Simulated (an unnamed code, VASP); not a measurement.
# SnSeS: VASP beside the unnamed code

Aim: how closely do two programs agree when they are given the same cell, functional and k mesh? Of the first pair: The structure shown is the start of the unnamed-code relaxation below; VASP solves that cell, so the two are compared at the walk's first step.

Method: plane waves, with VASP 6.6.1 beside it; RPBE, in the unnamed code.

## 1. The structure

The cell holds 3 atoms: 1 Sn, 1 Se and 1 S. Cell: a = 3.317 Å, b = 3.317 Å, c = 29.354 Å, α = 90.0°, β = 90.0°, γ = 120.0°. Vacuum lies along c. The height across the vacuum is the one that the program set for its solve, not the one typed.

## 2. The unnamed code: relaxation, RPBE

The unnamed code runs on its default PAW (the set named soft_2) files.

The two programs are compared at the cell with which this relaxation starts, whose forces are those of its first step.

Input file input.yaml:

```yaml
crystal:
  lattice:
    - [3.3170257316, 2.9e-09, 0.0]
    - [-1.6585128683, 2.8726285471, 0.0]
    - [0.0, 0.0, 18.92030911]
  atoms:
    - { symbol: Sn, position: [0.0, 0.0, 0.49346447] }
    - { symbol: Se, position: [0.6666666667, 0.3333333333, 0.57338539] }
    - { symbol: S, position: [0.3333333333, 0.6666666667, 0.42661461] }
  periodic: [true, true, false]
kpoints:
  mp_grid: { grid: [8, 8, 1] }
scf:
  occupations: { method: fermi_dirac, width: 0.05 }
hamiltonian:
  xc: rpbe
output:
  forces: true
  stress: true
relax:
  f_tol: 0.02
  max_steps: 50
  cell: {}
```

Command:

```console
> dft run input.yaml --threads 1 --pin off --max-ram 4096MiB --backend cpu --events-out ev --progress --plain --runs-dir out
```

Numbers of over 12 decimals in the logs are rounded to 6 here.

Log:

```text
Warning: crystal.periodic: the lattice vector that does not repeat stood 0.000° off the slab's normal, 18.920 Å along it as the deck builds it. The run solves the slab on a vector along the normal, 29.354 Å long, with every atom where it was (on the deck's vector they left 16.14 Å outside them, and the widest stretch free of ions among them is 1.51 Å). A fractional position that the run reports is one of the run's ce [...]
crystal.periodic: the lattice vector that does not repeat stood 0.000° off the slab's normal, 18.920 Å along it as the deck builds it. The run solves the slab on a vector along the normal, 29.354 Å long, with every atom where it was (on the deck's vector they left 16.14 Å outside them, and the widest stretch free of ions among them is 1.51 Å). A fractional position that the run reports is one of the run's cell, which [...]
Engine: dft, aarch64-unknown-linux-gnu
Pseudopotentials: kind: paw
Pseudopotential: Sn, paw, valence charge 14, recommended cutoff 420 eV (normal), Sn.paw
Pseudopotential: Se, paw, valence charge 16, recommended cutoff 420 eV (normal), Se.paw
Pseudopotential: S, paw, valence charge 6, recommended cutoff 420 eV (normal), S.paw
Functional definition: RPBE
  parameter kappa = 0.804
  parameter beta = 0.066725
  exchange = rpbe_x(kappa = kappa, mu = beta*pi^2/3)
  correlation = pbe_c(beta = beta)
Crystal: 3 atoms, lattice volume = 279.701 Å³
Basis set: ecut = 420 eV, 5535 PW (Γ), exchange–correlation on 48×48×400 points (8 copies of the dense FFT grid, shifted against one another)
Bands: 22, of which v1, the nominal top of the filled ones, is band 18 counted from 1 (17 counted from 0)
Symmetry: 6 space group operations
Space group: P3m1 (ITA 156), of the structure as read, at distance tolerance 6.5e-5 Å
k-points: 10 of 64 (time reversal used)
Non-local potential: Sn, projectors of the file, l = 0: 2, l = 1: 2, l = 2: 2, l = 3: 2
Non-local potential: Se, projectors of the file, l = 0: 2, l = 1: 2, l = 2: 3, l = 3: 1
Non-local potential: S, projectors of the file, l = 0: 2, l = 1: 2, l = 2: 2
PAW form: soft (Blöchl's): semilocal exchange-correlation on the pseudo side does not see the compensation charge
PAW frozen core: Sn, regenerated for the run's functional, and the local potential with it (the file was generated under x = pbe(κ = 0.804, μ = 0.219515), c = pbe(β = 0.066725))
PAW frozen core: Se, regenerated for the run's functional, and the local potential with it (the file was generated under x = pbe(κ = 0.804, μ = 0.219515), c = pbe(β = 0.066725))
PAW frozen core: S, regenerated for the run's functional, and the local potential with it (the file was generated under x = pbe(κ = 0.804, μ = 0.219515), c = pbe(β = 0.066725))
PAW one-centre angular grid: Sn, 590 points (default); XC on 64 Gauss nodes
[...]
Initial wavefunctions: pseudopotential atomic-orbital guess (no wavefunctions were taken with the density)
iter 1 solved again at ethr=6.62e-7 eV; its pass at ethr=3.10e-3 eV (dr2=2.38e-4 eV) is discarded
SCF iter   1: F=—  HF=-12414.539768 eV  |F-HF|=—  |Δ(HF+E_count)|=         —  Δρ=5.18e-4  dr2=4.72e-5  ethr=6.62e-7  ⟨swp⟩=5.2  Hψ=2410  notcnv=0
preconditioner: auto → none  [insulator: Δε(μ)=1.025 eV  Ē_g=9.321 eV  σ=0.050 eV  W_gap=1.00  n_scr=16 (ndim 8)  ℏωp=7.7 eV  f_vac=0.769  D(μ)=0.00/eV (n_scr^D=0)  ε∞_Penn≈1.7]
SCF iter   2: F=—  HF=-12414.549393 eV  |F-HF|=—  |Δ(HF+E_count)|=   9.63e-3  Δρ=2.61e-4  dr2=5.31e-5  ethr=1.31e-7  ⟨swp⟩=3.2  Hψ=485  notcnv=0
SCF iter   3: F=—  HF=-12414.552057 eV  |F-HF|=—  |Δ(HF+E_count)|=   2.66e-3  Δρ=1.74e-4  dr2=6.11e-4  ethr=1.31e-7  ⟨swp⟩=4.3  Hψ=484  notcnv=0
SCF iter   4: F=—  HF=-12414.552475 eV  |F-HF|=—  |Δ(HF+E_count)|=   4.18e-4  Δρ=7.04e-5  dr2=9.17e-6  ethr=1.31e-7  ⟨swp⟩=3.3  Hψ=388  notcnv=0
SCF iter   5: F=—  HF=-12414.552667 eV  |F-HF|=—  |Δ(HF+E_count)|=   1.92e-4  Δρ=2.03e-5  dr2=2.05e-6  ethr=2.55e-8  ⟨swp⟩=3.1  Hψ=326  notcnv=0
SCF iter   6: F=—  HF=-12414.552675 eV  |F-HF|=—  |Δ(HF+E_count)|=   8.20e-6  Δρ=4.06e-6  dr2=6.10e-8  ethr=5.69e-9  ⟨swp⟩=3.0  Hψ=349  notcnv=0
SCF iter   7: F=—  HF=-12414.552678 eV  |F-HF|=—  |Δ(HF+E_count)|=   2.77e-6  Δρ=1.54e-6  dr2=9.19e-9  ethr=1.70e-10  ⟨swp⟩=3.5  Hψ=428  notcnv=0
SCF iter   8: F=—  HF=-12414.552679 eV  |F-HF|=—  |Δ(HF+E_count)|=   8.85e-7  Δρ=2.55e-7  dr2=4.55e-10  ethr=2.55e-11  ⟨swp⟩=2.9  Hψ=347  notcnv=0
SCF iter   9: F=—  HF=-12414.552679 eV  |F-HF|=—  |Δ(HF+E_count)|=   1.01e-9  Δρ=8.10e-8  dr2=2.90e-11  ethr=1.26e-12  ⟨swp⟩=3.1  Hψ=426  notcnv=0
SCF iter  10: F=-12414.552679 eV  HF=-12414.552679 eV  |F-HF|=2.55e-11  |Δ(HF+E_count)|=   7.57e-9  Δρ=2.98e-8  dr2=7.94e-12  ethr=1.00e-12  ⟨swp⟩=8.9  Hψ=1257  notcnv=0
SCF 8 converged in 10 iterations: F = -12414.552679 eV  dr2 = 7.94e-12
relax step   8: F+E_penalty+E_count = -12414.55267879 eV  Δ(F+E_penalty+E_count) = -1.441e-2 eV  max|allowed force component| = 1.188e-2 eV/Å  Δτ_max = 0.0000 Å  P = +0.178 N/m  Ω = 370.240 Å³  fix = [c, alpha, beta]  reactions: c +0.000 N/m  stress off target by 1.78e-1 N/m on what of the cell is left free  SCF on the basis re-selected at this cell (its energy is not comparable with the rows above)  (10 SCF iters)
[...]
relax step   9: F+E_penalty+E_count = -12414.55299322 eV  Δ(F+E_penalty+E_count) = -3.144e-4 eV  max|allowed force component| = 1.350e-3 eV/Å  Δτ_max = 0.0037 Å  P = +0.030 N/m  Ω = 371.835 Å³  energy of the carried Pulay correction = -7.534e-5 eV  fix = [c, alpha, beta]  reactions: c +0.000 N/m  (6 SCF iters, dr2 threshold 4.88e-8 eV, accepted)
[...]
relax step  10: F+E_penalty+E_count = -12414.55306549 eV  Δ(F+E_penalty+E_count) = -7.228e-5 eV  max|allowed force component| = 1.336e-3 eV/Å  Δτ_max = 0.0000 Å  P = +0.029 N/m  Ω = 371.835 Å³  fix = [c, alpha, beta]  reactions: c +0.000 N/m  stress off target by 2.95e-2 N/m on what of the cell is left free  SCF on the basis re-selected at this cell (its energy is not comparable with the rows above)  (8 SCF iters)
basis re-selected at this cell: Δ(F+E_penalty+E_count) = -7.228e-5 eV, ΔP = -0.000 N/m vs the last step (what re-selecting the basis moved, of the pressure what is left beyond the Pulay correction that the steps carried, after the strain that the cell walked since its last selection, with what the two solves' SCF thresholds leave and, on support functions, any second-order correction that the steps lacked; it is no m [...]
SCF converged after 8 iterations
Free energy (F): -12414.553065 eV
Harris-Foulkes:  -12414.553065 eV  (|F-HF|=1.18e-8)
Internal energy: -12414.553061 eV  (E = F + TS)
E sigma→0 (E₀):  -12414.553063 eV
Entropy (-TS):   -0.000005 eV (-0.002 meV/atom)
Fermi energy:    -5.706834 eV
--- Per-component energies (eV) ---
  E_band       = -977.104056
  E_kinetic    = 409.403323
  E_local      = -58294.612714  (includes V_loc(G=0)·N_el)
  E_nonlocal   = -600.717795
  E_hartree    = 28966.868401
  E_xc         = -581.999721
  E_vxc        = -277.347305  (∫ρ·V_xc dr)
  E_paw        = -6670.197075  (= ΣΔE_a)
  E_vpaw       = -147.565924  (= ΣTr[D̂ρ^β])
  E_aug_tail   = -0.000602  (compensation charges beyond the density's cutoff)
  E_ewald      = 24356.988012
  E_core_change = -0.284890  (= ΣΔE_core)
  E_smearing   = -0.000005  (= −TS)
  E_closure    = 0.000000  (closes the sum)
  Σ components = -12414.553065   (vs F -12414.553065, Δ=0.00e0)
--- Forces (eV/Å), atoms counted from 1 ---
  atom   1  Sn    -0.00000000     0.00000000    -0.00133595
  atom   2  Se    -0.00000000     0.00000000     0.00006848
  atom   3  S      0.00000000    -0.00000000     0.00126802
  max |Σ_I F_I| component: 5.50e-7 eV/Å
--- 2D stress c σ (N/m, compression-positive) ---
        0.029463      -0.000000       0.000000
       -0.000000       0.029463       0.000000
        0.000000       0.000000       0.000000
  P = ½ c Tr σ = 0.0295 N/m
--- Relaxed structure (8 steps of the walk, 8 accepted, 2 SCFs on fresh bases) ---
  F+E_penalty+E_count = -12414.55306549 eV   max|allowed force component| = 1.336e-3 eV/Å   (the final SCF, on the basis selected at the relaxed cell)
  cell:  # Å, volume = 371.8353 Å³
    - [3.824522, 3.3360543930162142e-9, 0]
    - [-1.912261, 3.312133, 0]
    - [0, 0, 29.353897]
  atoms:
    - { symbol: Sn, position: [-1.9202399361160467e-19, 5.246193089846468e-19, 0.319082] }
    - { symbol: Se, position: [0.666667, 0.333333, 0.374199] }
    - { symbol: S, position: [0.333333, 0.666667, 0.269344] }
```

The job ended after 52 s (1 thread of Arm Neoverse V2, shared host; peak memory 0.49 GiB).

## 3. VASP: single point, RPBE, start cell, pair 1

The same cell, functional, mesh and smearing now go to VASP, with its own data sets.

Lines of VASP's logs that name or quote its potential files are left out.

Input file INCAR:

```
SYSTEM = SnSeS
PREC = Accurate
ENCUT = 400
EDIFF = 1E-06
NELM = 120
ISMEAR = -1
SIGMA = 0.05
LREAL = .FALSE.
ALGO = Normal
GGA = RP
NBANDS = 19
LORBIT = 11
LWAVE = .FALSE.
LCHARG = .FALSE.
ISIF = 2
LDIPOL = .TRUE.
IDIPOL = 3
DIPOL = 0.5 0.5 0.321
LVHAR = .TRUE.
LASPH = .TRUE.
GGA_COMPAT = .FALSE.
EFERMI = MIDGAP
NELMDL = -8
```

Input file POSCAR:

```
SnSeS
1.0
    3.3170260000      0.0000000000      0.0000000000
   -1.6585130000      2.8726290000      0.0000000000
    0.0000000000      0.0000000000     29.3538970000
Sn Se S
1 1 1
Direct
    0.0000000000      0.0000000000      0.3180667971
    0.6666666667      0.3333333333      0.3695805364
    0.3333333333      0.6666666667      0.2749781400
```

Input file KPOINTS:

```
Automatic mesh
0
Gamma
8 8 1
0 0 0
```

Potentials, in the order of the species: Sn_d, Se and S (PBE family, release 64).

Command:

```console
> mpirun -np 1 vasp_std
```

Log:

```text
[banner, memory and clock lines left out]
running    1 mpi-ranks, on    1 nodes
 distrk:  each k-point on    1 cores,    1 groups
 distr:  one band on    1 cores,    1 groups

 POSCAR found type information on POSCAR SnSeS
 POSCAR found :  3 types and       3 ions
|                                                                             |
|               ----> ADVICE to this user running VASP <----                  |
|                                                                             |
|     You enforced a specific xc type in the INCAR file but a different       |
|     [... a line on the potential file left out ...]
|     I HOPE YOU KNOW WHAT YOU ARE DOING!                                     |
|                                                                             |

 LDA part: xc-table for (Slater+PW92), standard interpolation
 POSCAR, INCAR and KPOINTS ok, starting setup
 FFT: planning ... GRIDC
 FFT: planning ... GRID_SOFT
 FFT: planning ... GRID
 WAVECAR not read
 entering main loop
       N       E                     dE             d eps       ncg     rms          rms(c)
DAV:   1     0.187921417410E+03    0.18792E+03   -0.10250E+04   460   0.906E+02
DAV:   2     0.117506610803E+02   -0.17617E+03   -0.16994E+03   499   0.228E+02
DAV:   3    -0.843598113901E+01   -0.20187E+02   -0.20143E+02   479   0.962E+01
DAV:   4    -0.893771424314E+01   -0.50173E+00   -0.50137E+00   573   0.173E+01
DAV:   5    -0.894592686394E+01   -0.82126E-02   -0.82110E-02   568   0.211E+00
DAV:   6    -0.894627432821E+01   -0.34746E-03   -0.34746E-03   602   0.338E-01
DAV:   7    -0.894627738191E+01   -0.30537E-05   -0.30538E-05   581   0.329E-02
DAV:   8    -0.894627750932E+01   -0.12741E-06   -0.12729E-06   528   0.601E-03    0.128E+01
DAV:   9    -0.849279737151E+01    0.45348E+00   -0.65511E-01   548   0.104E+01    0.853E+00
DAV:  10    -0.842403564271E+01    0.68762E-01   -0.82104E-01   557   0.731E+00    0.125E+00
DAV:  11    -0.839557810138E+01    0.28458E-01   -0.15671E-01   520   0.464E+00    0.736E-01
DAV:  12    -0.839550809005E+01    0.70011E-04   -0.68602E-03   493   0.662E-01    0.281E-01
DAV:  13    -0.839496709104E+01    0.54100E-03   -0.77647E-04   567   0.412E-01    0.269E-01
DAV:  14    -0.839427519746E+01    0.69189E-03   -0.88011E-04   516   0.177E-01    0.151E-01
[...]
DAV:  21    -0.839471505608E+01   -0.36983E-04   -0.15111E-06   403   0.981E-03    0.935E-03
DAV:  22    -0.839472084967E+01   -0.57936E-05   -0.47081E-07   434   0.369E-03    0.302E-03
DAV:  23    -0.839473501443E+01   -0.14165E-04   -0.31318E-07   392   0.256E-03    0.117E-03
DAV:  24    -0.839474220290E+01   -0.71885E-05   -0.25964E-07   403   0.147E-03    0.894E-04
DAV:  25    -0.839474667566E+01   -0.44728E-05   -0.99999E-08   392   0.113E-03    0.428E-04
DAV:  26    -0.839474848866E+01   -0.18130E-05   -0.25326E-08   414   0.544E-04    0.323E-04
DAV:  27    -0.839474968245E+01   -0.11938E-05   -0.18242E-08   400   0.396E-04    0.717E-04
DAV:  28    -0.839475000569E+01   -0.32325E-06   -0.32281E-09   372   0.284E-04
   1 F= -.83947500E+01 E0= -.83947466E+01  d E =-.683433E-05
```

(Continued in part 2 of 2.)

[Lines on the potential files, build, host, timing and source positions are cut from VASP's logs without a mark.]

[Logs are printed without paths, hosts, clocks, repeated set-up lines and the standing remarks that a program may print on its own settings, such as how far it seeks lower states.]

[Hosts, paths, dates, database ids (printed as entryN), source tags and the programs' standing remarks are cut or masked in the printed files.]

[VASP runs that did not converge can be left out without a line of their own.]
